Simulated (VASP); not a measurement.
Crystal: LaP2Ru2.

```
La P Ru
1.0
    -2.01271    2.01271    5.47562
     2.01271   -2.01271    5.47562
     2.01271    2.01271   -5.47562
La P Ru
1 2 2
Direct
  0.00000 0.00000 0.00000
  0.64509 0.64509 0.00000
  0.35491 0.35491 0.00000
  0.75000 0.25000 0.50000
  0.25000 0.75000 0.50000
```

The cell is a database's computed one.

| Quantity | Value |
| --- | --- |
| Program | VASP 6.6.1 |
| Task | relaxation of cell and atoms |
| Functional | PBE |
| Potentials or basis | VASP PAW PBE potentials, release 64 (La, P, Ru) |
| Cutoff | 300 eV |
| k mesh | 7 × 7 × 7 |
| Occupations | methfessel-paxton, width 0.1 eV |
| Spin | no spin polarisation |

At the start: pressure 1.6 GPa; volume 17.75 Å³/atom.

Problem. How do energy, volume and symmetry change on relaxing?

Solution. Over 9 steps the energy falls by 3.3 meV/atom and the volume is 17.69 Å³/atom (-0.3 %); space group I4/mmm (No. 139, to 0.05 Å).

The path:
```tsv
step	energy change (eV)	largest force (eV/Å)	pressure (GPa)	volume (Å³)
1	0.0000	0.4157	1.57	88.73
2	0.0096	0.1958	-3.59	90.97
3	-0.0084	0.1596	-0.60	89.63
4	-0.0133	0.0804	-0.35	89.17
5	-0.0161	0.0440	0.09	88.46
6	-0.0166	0.0237	-0.13	88.49
7	-0.0166	0.0255	-0.11	88.49
8	-0.0165	0.0263	0.25	88.32
9	-0.0166	0.0052	0.03	88.43
```

Final structure:
```
CELL_PARAMETERS angstrom
-2.02358 2.02358 5.39857
2.02358 -2.02358 5.39857
2.02358 2.02358 -5.39857
ATOMIC_POSITIONS crystal
La 0.00000 0.00000 0.00000
P 0.64215 0.64215 0.00000
P 0.35785 0.35785 0.00000
Ru 0.75000 0.25000 0.50000
Ru 0.25000 0.75000 0.50000
```

Caveat: the cutoff is under 1.25 times the usual one of these potentials, so pressure, stress and relaxed cells hold a basis-set (Pulay) error.

Run time: the PBE cell relaxation behind this (5 atoms in its input) took 1.9 min (wall time) on 2 MPI ranks of AMD EPYC 9R45 (Zen 5). Command: `mpirun -np 2 vasp_std > vasp.out`. The host was shared with other jobs, which can slow a run.
